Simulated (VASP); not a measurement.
## Bismuth: structure and properties in VASP

How well does r2SCAN reproduce what experiment finds for Bismuth? The cell is relaxed first, and properties follow on it. The steps: relaxing cell and atoms (r2SCAN), second relaxation, single point with fields (r2SCAN), bands along the symmetry lines (r2SCAN), density of states (r2SCAN), vibrations at Γ (r2SCAN) and band structure (r2SCAN + SOC). The start is a cell from a database of measured crystal structures.

Method: r2SCAN; plane waves and PAW (Bi_d), in the first sound run; inputs show where later runs differ, in VASP 6.6.1.

Experimental background.

“Exceptional electronic transport and quantum oscillations in thin bismuth crystals grown inside van der Waals materials” (2022, arxiv:2211.07681) quotes from earlier work for Bi, rhombohedral (A7) (bulk bismuth, earlier work): Raman mode (Eg) 71 cm⁻¹ [rounded literature value for bulk bismuth]; Raman mode (A1g) 98 cm⁻¹ [rounded literature value for bulk bismuth].

Report form: the programs' logs are mostly left out.

### 1. Starting point

Before any relaxation, the start is as follows. The structure is trigonal, space group R-3m (No. 166). Conventional cell: a = 4.546 Å, b = 4.546 Å, c = 11.862 Å, α = 90.00°, β = 90.00°, γ = 120.00°. Nearest to Bi lie 3 Bi at 3.07 Å.

Structure file:

```cif
data_structure
_symmetry_space_group_name_H-M 'R-3m:H'
_symmetry_Int_Tables_number 166
_cell_length_a 4.5460
_cell_length_b 4.5460
_cell_length_c 11.8620
_cell_angle_alpha 90.000
_cell_angle_beta 90.000
_cell_angle_gamma 120.000
_cell_volume 212.30
loop_
_atom_site_label
_atom_site_type_symbol
_atom_site_symmetry_multiplicity
_atom_site_Wyckoff_symbol
_atom_site_fract_x
_atom_site_fract_y
_atom_site_fract_z
_atom_site_occupancy
Bi1 Bi 6 c 0.33333 0.66667 0.90056 1
```

### 2. Relaxing cell and atoms (r2SCAN)

Properties are meant for the cell that this level of theory prefers, so cell and atoms are relaxed first (ISIF = 3) until forces and stress are small; EDIFFG sets the threshold. r2SCAN adds the kinetic-energy density, costs more than a GGA and is run with LASPH.

Input file INCAR:

```
SYSTEM = Bi
PREC = Accurate
ENCUT = 400
EDIFF = 1E-06
NELM = 100
ISMEAR = 1
SIGMA = 0.2
LREAL = .FALSE.
ALGO = Normal
METAGGA = R2SCAN
LASPH = .TRUE.
NBANDS = 21
LORBIT = 11
LWAVE = .FALSE.
LCHARG = .FALSE.
KPAR = 2
IBRION = 2
NSW = 60
ISIF = 3
EDIFFG = -0.01
```

Input file POSCAR:

```
Bi
1.0
    2.2730000000      1.3123171619      3.9540000000
   -2.2730000000      1.3123171619      3.9540000000
    0.0000000000     -2.6246343237      3.9540000000
Bi
2
Direct
    0.2338900000      0.2338900000      0.2338900000
    0.7661100000      0.7661100000      0.7661100000
```

Input file KPOINTS:

```
Automatic mesh
0
Gamma
7 7 7
0 0 0
```

PAW data sets: Bi_d (PBE family, release 64).

Started as:

```
$ mpirun -np 2 vasp_std
```

Run time: 14 min. Hardware: 2 MPI ranks of AMD EPYC 7R43, shared host; peak memory 0.34 GiB; 28 min of CPU time.

This mesh shows a gap, but another run on the same cell finds none, so it misses the points where the bands meet. The PAW data sets were made with PBE, which is usual practice but a small mismatch for other functionals. The run keeps the 12 symmetry operations of its start, so it cannot find a distortion of lower symmetry.

Relaxation path:

```tsv
step	energy less that of the first step (eV)	largest force (eV/Å)	pressure (GPa)	volume (Å³)
1	0.0000	0.0036	0.71	70.77
2	-0.0017	0.1105	-0.42	72.38
3	-0.0023	0.0738	-0.03	71.81
4	-0.0031	0.0579	-0.02	71.92
5	-0.0044	0.0087	0.01	72.28
6	-0.0045	0.0110	0.03	72.42
7	-0.0045	0.0140	0.05	72.43
8	-0.0045	0.0197	0.07	72.46
9	-0.0044	0.0125	-0.16	72.80
10	-0.0045	0.0087	-0.01	72.57
```

```tsv
conventional cell, symmetrised	before	after	change
a (Å)	4.546	4.549	+0.1 %
b (Å)	4.546	4.549	+0.1 %
c (Å)	11.862	12.146	+2.4 %
volume (Å³/atom)	35.38	36.28	+2.5 %
```

The atoms that moved most (Å, as changes of fractional coordinates times the final cell):

```tsv
atom	dx	dy	dz	length
Bi1	0.000	0.000	-0.019	0.019
Bi2	0.000	0.000	0.019	0.019
```

Final coordinates:

```cif
data_structure
_symmetry_space_group_name_H-M 'P 1'
_symmetry_Int_Tables_number 1
_cell_length_a 4.8260
_cell_length_b 4.8260
_cell_length_c 4.8260
_cell_angle_alpha 56.242
_cell_angle_beta 56.242
_cell_angle_gamma 56.242
_cell_volume 72.57
loop_
_atom_site_label
_atom_site_type_symbol
_atom_site_fract_x
_atom_site_fract_y
_atom_site_fract_z
_atom_site_occupancy
Bi1 Bi 0.23233 0.23233 0.23233 1
Bi2 Bi 0.76767 0.76767 0.76767 1
```

Numbers from this step:

```yaml
electrons: 30
bands: 21
irreducible_k_points: 44
symmetry_operations: 12
free_energy_toten: -117.0177 eV
energy_at_zero_smearing: -117.0178 eV
fermi_energy: 5.921 eV
pressure: -0.01080 GPa
scf_cycles_over_all_ionic_steps: 72
```

It ends with a largest force of 0.009 eV/Å and a pressure of -0.01 GPa. The volume lies +2.5 % from that of the database's start.

### 3. Second relaxation

The basis stayed that of the start cell while the cell moved. A rerun from the cell reached resets it; the error of the finite cutoff stays.

INCAR is that of step 2.

Input file POSCAR:

```
Bi
1.0
    2.2746609087      1.3132760880      4.0486720060
   -2.2746609087      1.3132760880      4.0486720060
    0.0000000000     -2.6265521759      4.0486720060
Bi
2
Direct
    0.2323331293      0.2323331293      0.2323331293
    0.7676668707      0.7676668707      0.7676668707
```

KPOINTS is that of step 2.

Started as:

```
$ mpirun -np 2 vasp_std
```

It took 3.2 min on 2 MPI ranks; peak memory 0.34 GiB; 6.4 min of CPU time.

Little changed from the start: no atom moved by 0.005 Å and no cell edge by 0.1 %.

This step gave:

| Quantity | Value |
| --- | --- |
| free energy (TOTEN) | -117.0191 eV |
| energy at zero smearing | -117.0193 eV |
| Fermi energy | 5.913 eV |
| pressure | -0.004479 GPa |
| SCF cycles over all ionic steps | 18 |

It ends with a largest force of 0.004 eV/Å and a pressure of 0.00 GPa. The volume moved by only 0.09 %, so the volume is settled.

### 4. Single point with fields (r2SCAN)

The relaxed cell gets a fresh self-consistent run, on a basis set for its own volume, to fix the density and to check the remaining stress.

Edit INCAR of step 3 so:

```diff
@@ -14,7 +14,5 @@
 LWAVE = .FALSE.
-LCHARG = .FALSE.
-KPAR = 2
-IBRION = 2
-NSW = 60
-ISIF = 3
-EDIFFG = -0.01
+LCHARG = .TRUE.
+ISIF = 2
+LELF = .TRUE.
+LVHAR = .TRUE.
```

Input file POSCAR:

```
Bi
1.0
    2.2746709244      1.3132818706      4.0522236096
   -2.2746709244      1.3132818706      4.0522236096
    0.0000000000     -2.6265637410      4.0522236096
Bi
2
Direct
    0.2323662335      0.2323662335      0.2323662335
    0.7676337665      0.7676337665      0.7676337665
```

KPOINTS is that of step 3.

Started as:

```
$ mpirun -np 2 vasp_std
```

The job ended after 2.1 min (2 MPI ranks; peak memory 0.26 GiB).

This step gave:

```yaml
scf_cycles: 13
bands: 22
free_energy_toten: -117.0192 eV
pressure: -0.01465 GPa
```

Valence electrons inside each PAW sphere by angular momentum. Sphere charges, by row:

```tsv
atom	s (e)	p (e)	d (e)	tot (e)
Bi1	1.491	1.375	9.898	12.76
Bi2	1.491	1.375	9.898	12.76
```

Valence density in the ac plane of the conventional cell at fractional y = 0.333, with atoms of Bi within 0.2 Å of it. It is the smooth field of the valence electrons, not physical close to the nuclei.

Ten steps, logarithmic in the rise over the least value, from '_' (0.02 × 1e0 e/Å³) to '@' (9.54 × 1e0 e/Å³), each cell a mean:
```
............................
..::::::....______________..
::::::::::..______________..
::::::::::..______________..
::::::::::..______________..
..::::::::..______________..
....::......______________..
................::::::......
__________..::--++++++==::..
..______..::==**%%@@%%**==::
....__....::==##@@@@@@##==::
..........::--++######++--::
..::::::....::::------::::::
..::::::....................
....::......______________..
..........__________________
..........__________________
..::::::....______________..
..::::::::..................
..........::::--======--::::
..........::--**%%%%%%**==::
..______..::==##@@@@@@##==::
..______..::--++##%%##**--::
__________..::----====--::..
```
Columns run along a (4.5 Å), rows up along c (12.2 Å), edges of the conventional cell, whose origin can differ from the input's. Atoms in or near the plane, at fractional coordinates: Bi at (0.67, 0.57), Bi at (0.67, 0.10).

ELF in the ac plane of the conventional cell at fractional y = 0.333, with atoms of Bi within 0.2 Å of it. It is the smooth field of the valence electrons, not physical close to the nuclei.

Ten even steps from '_' (0.03) to '@' (0.56), each cell a mean:
```
--++**++==::--++**####++--::
**######**==::............--
####%%####++::..________::++
##%%@@%%%%**--..______..::++
##%%%%%%##++--..________::++
**########++::__________::==
++######**--....::--::::..--
::======--::==**%%%%%%##==::
::......::++%%@@@@@@@@@@%%++
==..__..==##@@@@**++++%%@@##
**--::--++##@@%%--##--##@@##
**++++++**####%%##**##%%%%##
##******##############**####
**######****++==========++++
++******++==::..........::--
--======--::______________..
--==++==--::..__________..::
****##****==--::::::::::--==
**************++++++++++****
##******########%%##%%######
**++==++**##%%%%++==++%%%%##
++--..::++##@@%%==**==##@@##
==..__..--**%%@@##**##@@@@##
::..::::::==##%%@@@@@@@@##==
```
Columns run along a (4.5 Å), rows up along c (12.2 Å), edges of the conventional cell, whose origin can differ from the input's. Atoms in or near the plane, at fractional coordinates: Bi at (0.67, 0.57), Bi at (0.67, 0.10).

Electrostatic potential energy in the ac plane of the conventional cell at fractional y = 0.333, with atoms of Bi within 0.2 Å of it. With pseudopotentials it is smooth inside the atoms' cores, unlike the true potential.

Ten even steps from '_' (-84 eV) to '@' (4 eV), each cell a mean:
```
@@@@@@@@@@@@@@@@@@@@@@@@@@@@
@@@@@@@@@@@@@@@@@@@@@@@@@@@@
@@@@@@@@@@@@@@@@@@@@@@@@@@@@
@@@@@@@@@@@@@@@@@@@@@@@@@@@@
@@@@@@@@@@@@@@@@@@@@@@@@@@@@
@@@@@@@@@@@@@@@@@@@@@@@@@@@@
@@@@@@@@@@@@@@@@@@@@@@@@@@@@
@@@@@@@@@@@@@@@@@@@@@@@@@@@@
@@@@@@@@@@@@@@%%**++**%%@@@@
@@@@@@@@@@@@%%==______--##@@
@@@@@@@@@@@@##::______..**@@
@@@@@@@@@@@@%%**--..::++%%@@
@@@@@@@@@@@@@@@@%%%%%%@@@@@@
@@@@@@@@@@@@@@@@@@@@@@@@@@@@
@@@@@@@@@@@@@@@@@@@@@@@@@@@@
@@@@@@@@@@@@@@@@@@@@@@@@@@@@
@@@@@@@@@@@@@@@@@@@@@@@@@@@@
@@@@@@@@@@@@@@@@@@@@@@@@@@@@
@@@@@@@@@@@@@@@@@@@@@@@@@@@@
@@@@@@@@@@@@@@%%##**##%%@@@@
@@@@@@@@@@@@%%==..__..--##@@
@@@@@@@@@@@@##::______..**@@
@@@@@@@@@@@@%%++::....==%%@@
@@@@@@@@@@@@@@@@%%##%%%%@@@@
```
Columns run along a (4.5 Å; values clipped at the 3rd and 97th percentile), rows up along c (12.2 Å), edges of the conventional cell, whose origin can differ from the input's. Atoms in or near the plane, at fractional coordinates: Bi at (0.67, 0.57), Bi at (0.67, 0.10).

In this run the pressure is -0.01 GPa, small enough to go on.

### 5. Bands along the symmetry lines (r2SCAN)

Levels along the symmetry lines show where the bands peak and cross; KPOINTS_OPT computes them in the converged potential.

Input file INCAR:

```
SYSTEM = Bi
PREC = Accurate
ENCUT = 400
EDIFF = 1E-06
NELM = 100
ISMEAR = 1
SIGMA = 0.2
LREAL = .FALSE.
ALGO = Normal
METAGGA = R2SCAN
LASPH = .TRUE.
NBANDS = 27
LORBIT = 11
LWAVE = .FALSE.
LCHARG = .FALSE.
KPAR = 2
```

POSCAR is that of step 4.

KPOINTS is that of step 4.

Input file KPOINTS_OPT:

```
Line mode
16
Line-mode
Reciprocal
  0.00000000   0.00000000   0.00000000 GAMMA
  0.50000000   0.00000000   0.00000000 L

  0.50000000   0.00000000   0.00000000 L
  0.50000000   0.23668920  -0.23668920 B1

  0.76331080   0.50000000   0.23668920 B
  0.50000000   0.50000000   0.50000000 Z

  0.50000000   0.50000000   0.50000000 Z
  0.00000000   0.00000000   0.00000000 GAMMA

  0.00000000   0.00000000   0.00000000 GAMMA
  0.36834460   0.00000000  -0.36834460 X

  0.63165540   0.36834460   0.00000000 Q
  0.50000000   0.50000000   0.00000000 F

  0.50000000   0.50000000   0.00000000 F
  0.63165540   0.63165540   0.23668920 P1

  0.63165540   0.63165540   0.23668920 P1
  0.50000000   0.50000000   0.50000000 Z

  0.50000000   0.00000000   0.00000000 L
  0.76331080   0.36834460   0.36834460 P
```

Started as:

```
$ mpirun -np 2 vasp_std
```

The job ended after 8.7 min (2 MPI ranks; peak memory 0.34 GiB; 17 min of CPU time).

The k-mesh is coarse for a metal. Spin-orbit coupling is off here; with elements this heavy it splits and shifts levels by tenths of an eV or more.

This step gave:

* bands: 27
* pressure: -0.001074 GPa
* metallic: yes

Electronic bands along the path, in eV, zero at the Fermi level; # counts the bands kept:

```tsv
point	#1	#2	#3	#4	#5	#6	#7	#8
Γ	-7.75	-1.66	-1.28	-1.28	2.41	2.97	2.97	6.13
0.47 of the way	-8.82	-1.60	-1.36	-1.14	1.32	1.93	2.12	5.57
L	-10.83	-1.63	-1.41	-0.32	-0.11	0.67	1.25	7.78
0.53 of the way	-10.88	-3.57	-2.55	-1.29	0.79	3.18	3.85	6.82
B1	-10.56	-4.16	-4.02	-0.65	0.96	5.15	5.17	6.29
jump to B	-10.56	-4.16	-4.02	-0.65	0.96	5.15	5.17	6.29
0.47 of the way	-10.12	-3.64	-2.81	-0.14	0.62	3.83	4.27	6.35
Z	-10.13	-0.81	-0.71	-0.71	0.87	0.87	0.93	7.25
0.47 of the way	-9.00	-1.12	-1.05	-1.05	1.54	1.77	1.77	5.70
Γ	-7.75	-1.66	-1.28	-1.28	2.41	2.97	2.97	6.13
0.47 of the way	-9.14	-2.57	-1.00	-0.94	0.74	1.20	3.58	5.21
X	-10.62	-4.42	-2.56	-2.55	2.97	3.12	5.20	5.92
jump to Q	-10.62	-4.42	-2.56	-2.55	2.97	3.12	5.20	5.92
0.47 of the way	-10.08	-4.65	-2.95	-2.85	3.05	4.17	5.09	6.52
F	-9.84	-4.72	-3.12	-2.95	2.56	4.96	5.71	6.79
0.53 of the way	-9.98	-4.67	-2.89	-2.83	2.72	4.48	5.28	6.52
P1	-10.24	-4.50	-2.53	-2.42	2.76	3.60	5.05	5.97
0.47 of the way	-10.10	-3.50	-1.76	-1.35	1.92	2.30	4.23	6.12
Z	-10.13	-0.81	-0.71	-0.71	0.87	0.87	0.93	7.25
jump to L	-10.83	-1.63	-1.41	-0.32	-0.11	0.67	1.25	7.78
0.53 of the way	-10.64	-3.40	-1.97	-1.63	1.59	2.22	3.24	5.96
P	-10.24	-4.50	-2.53	-2.42	2.76	3.60	5.05	5.97
```

There is no gap at this level.

### 6. Density of states (r2SCAN)

Here the states are counted by energy and projected on the atoms. The mesh is finer than in the run before.

Edit INCAR of step 5 so:

```diff
@@ -5,3 +5,3 @@
 NELM = 100
-ISMEAR = 1
+ISMEAR = -5
 SIGMA = 0.2
@@ -16 +16,2 @@
 KPAR = 2
+NEDOS = 2001
```

POSCAR is that of step 5.

Input file KPOINTS:

```
Automatic mesh
0
Gamma
11 11 11
0 0 0
```

Started as:

```
$ mpirun -np 2 vasp_std
```

Wall time 9.5 min (2 MPI ranks); peak memory 0.48 GiB.

With tetrahedra the forces and stress of a metal are not exact derivatives of the energy.

Numbers from this step:

| Property | Result |
| --- | --- |
| irreducible k-points | 146 |
| free energy (TOTEN) | -117.0033 eV |
| Fermi energy | 5.927 eV |
| pressure | 0.1214 GPa |
| DOS at the Fermi level | 0.002893 states/eV/cell |

The density of states has structure finer than the step of the table below, so its rows give means over 0.5 eV, whole bins alone (the curve runs from -12.0 to 6.92 eV). Peaks (eV: height): total -11.64: 1.99, -1.78: 1.92, 2.67: 2.04, 5.37: 1.95; Bi p -1.45: 0.899, 1.05: 0.765, 2.67: 0.823, 3.41: 0.699; Bi s -11.64: 1.37, -10.09: 1.36; Bi d 2.74: 0.106, 3.95: 0.0675, 5.30: 0.148, 6.11: 0.129.

States under -12.0 eV and over 6.9 eV are left out. Density of states against energy, zero at the Fermi level; means over each step; values in states/eV/cell:

```tsv
energy (eV)	total	Bi p	Bi s	Bi d
-11.5	1.30	0.0239	0.897	0.00815
-11.0	0.175	0.00388	0.122	0.00106
-10.5	1.16	0.0279	0.828	0.00687
-10.0	1.41	0.0323	1.03	0.00825
-9.5	0.684	0.0168	0.513	0.00303
-9.0	0.372	0.00924	0.288	0.00108
-8.5	0.200	0.00423	0.161	2.0e-4
-8.0	0.0693	9.4e-4	0.0582	0
-7.5	7.5e-5	0	6.0e-5	0
-7.0	0	0	0	0
-6.5	0	0	0	0
-6.0	0	0	0	0
-5.5	0	0	0	0
-5.0	5.0e-4	1.9e-4	8.5e-6	0
-4.5	0.495	0.193	0.00532	0.00163
-4.0	0.921	0.370	0.00993	0.00599
-3.5	1.15	0.475	0.0168	0.0101
-3.0	1.66	0.715	0.0270	0.0158
-2.5	1.78	0.793	0.0369	0.0205
-2.0	1.83	0.836	0.0481	0.0242
-1.5	1.81	0.860	0.0550	0.0273
-1.0	1.49	0.708	0.0628	0.0242
-0.5	0.803	0.365	0.0490	0.0139
0.0	0.0765	0.0324	0.00594	0.00143
0.5	0.451	0.181	0.0360	0.0114
1.0	1.57	0.639	0.0964	0.0439
1.5	1.33	0.576	0.0637	0.0414
2.0	1.32	0.596	0.0480	0.0455
2.5	1.58	0.690	0.0408	0.0680
3.0	1.37	0.646	0.0259	0.0552
3.5	1.25	0.620	0.0218	0.0490
4.0	1.27	0.603	0.0202	0.0578
4.5	0.825	0.411	0.0123	0.0356
5.0	1.34	0.402	0.0131	0.0967
5.5	1.68	0.432	0.0142	0.132
6.0	1.35	0.327	0.00872	0.116
6.5	0.845	0.115	0.00527	0.0985
```

The finer mesh and the other smearing move the Fermi level by +0.01 eV from the 7×7×7 run, a small shift, which tests the Fermi level alone. Of the states within 0.3 eV of the Fermi level, the largest shares in the PAW spheres are Bi p 43 % and Bi s 7 %. The rest lies in smaller channels or between the spheres.

### 7. Vibrations at Γ (r2SCAN)

Zone-centre modes test whether the atoms sit at a minimum within this cell. IBRION = 6 takes the force constants from differences of forces between displaced cells, so the forces must be tight.

Input file INCAR:

```
SYSTEM = Bi
PREC = Accurate
ENCUT = 400
EDIFF = 1E-08
NELM = 100
ISMEAR = 1
SIGMA = 0.2
LREAL = .FALSE.
ALGO = Normal
METAGGA = R2SCAN
LASPH = .TRUE.
NBANDS = 21
LORBIT = 11
LWAVE = .FALSE.
LCHARG = .FALSE.
KPAR = 2
IBRION = 6
NFREE = 2
POTIM = 0.015
ISIF = 2
NSW = 1
```

POSCAR is that of step 6.

Input file KPOINTS:

```
Automatic mesh
0
Gamma
10 10 10
0 0 0
```

Started as:

```
$ mpirun -np 2 vasp_std
```

It took 46 min on 2 MPI ranks; peak memory 1.4 GiB; 1.5 h of CPU time.

The last energy, forces, stress and levels in OUTCAR belong to the last displaced cell, not to the cell of POSCAR.

Numbers from this step:

```yaml
bands: 21
irreducible_k_points: 116
pressure_of_the_cell: 0.07935 GPa
largest_force_of_the_cell: 0.01544 eV/Å
```

[end of part 1 of 2]

[Lines on the potential files, build, host, timing and source positions are cut from VASP's logs without a mark.]

[Logs are printed without paths, hosts, clocks, repeated set-up lines and the standing remarks that a program may print on its own settings, such as how far it seeks lower states.]

[Hosts, paths, dates, database ids (printed as entryN), source tags and the programs' standing remarks are cut or masked in the printed files.]

[A measured line is paired with the nearest computed mode of its activity, which favours agreement.]

[In band tables of VASP the shares of atoms and orbitals are scaled to a sum of 1 inside the atoms' spheres.]
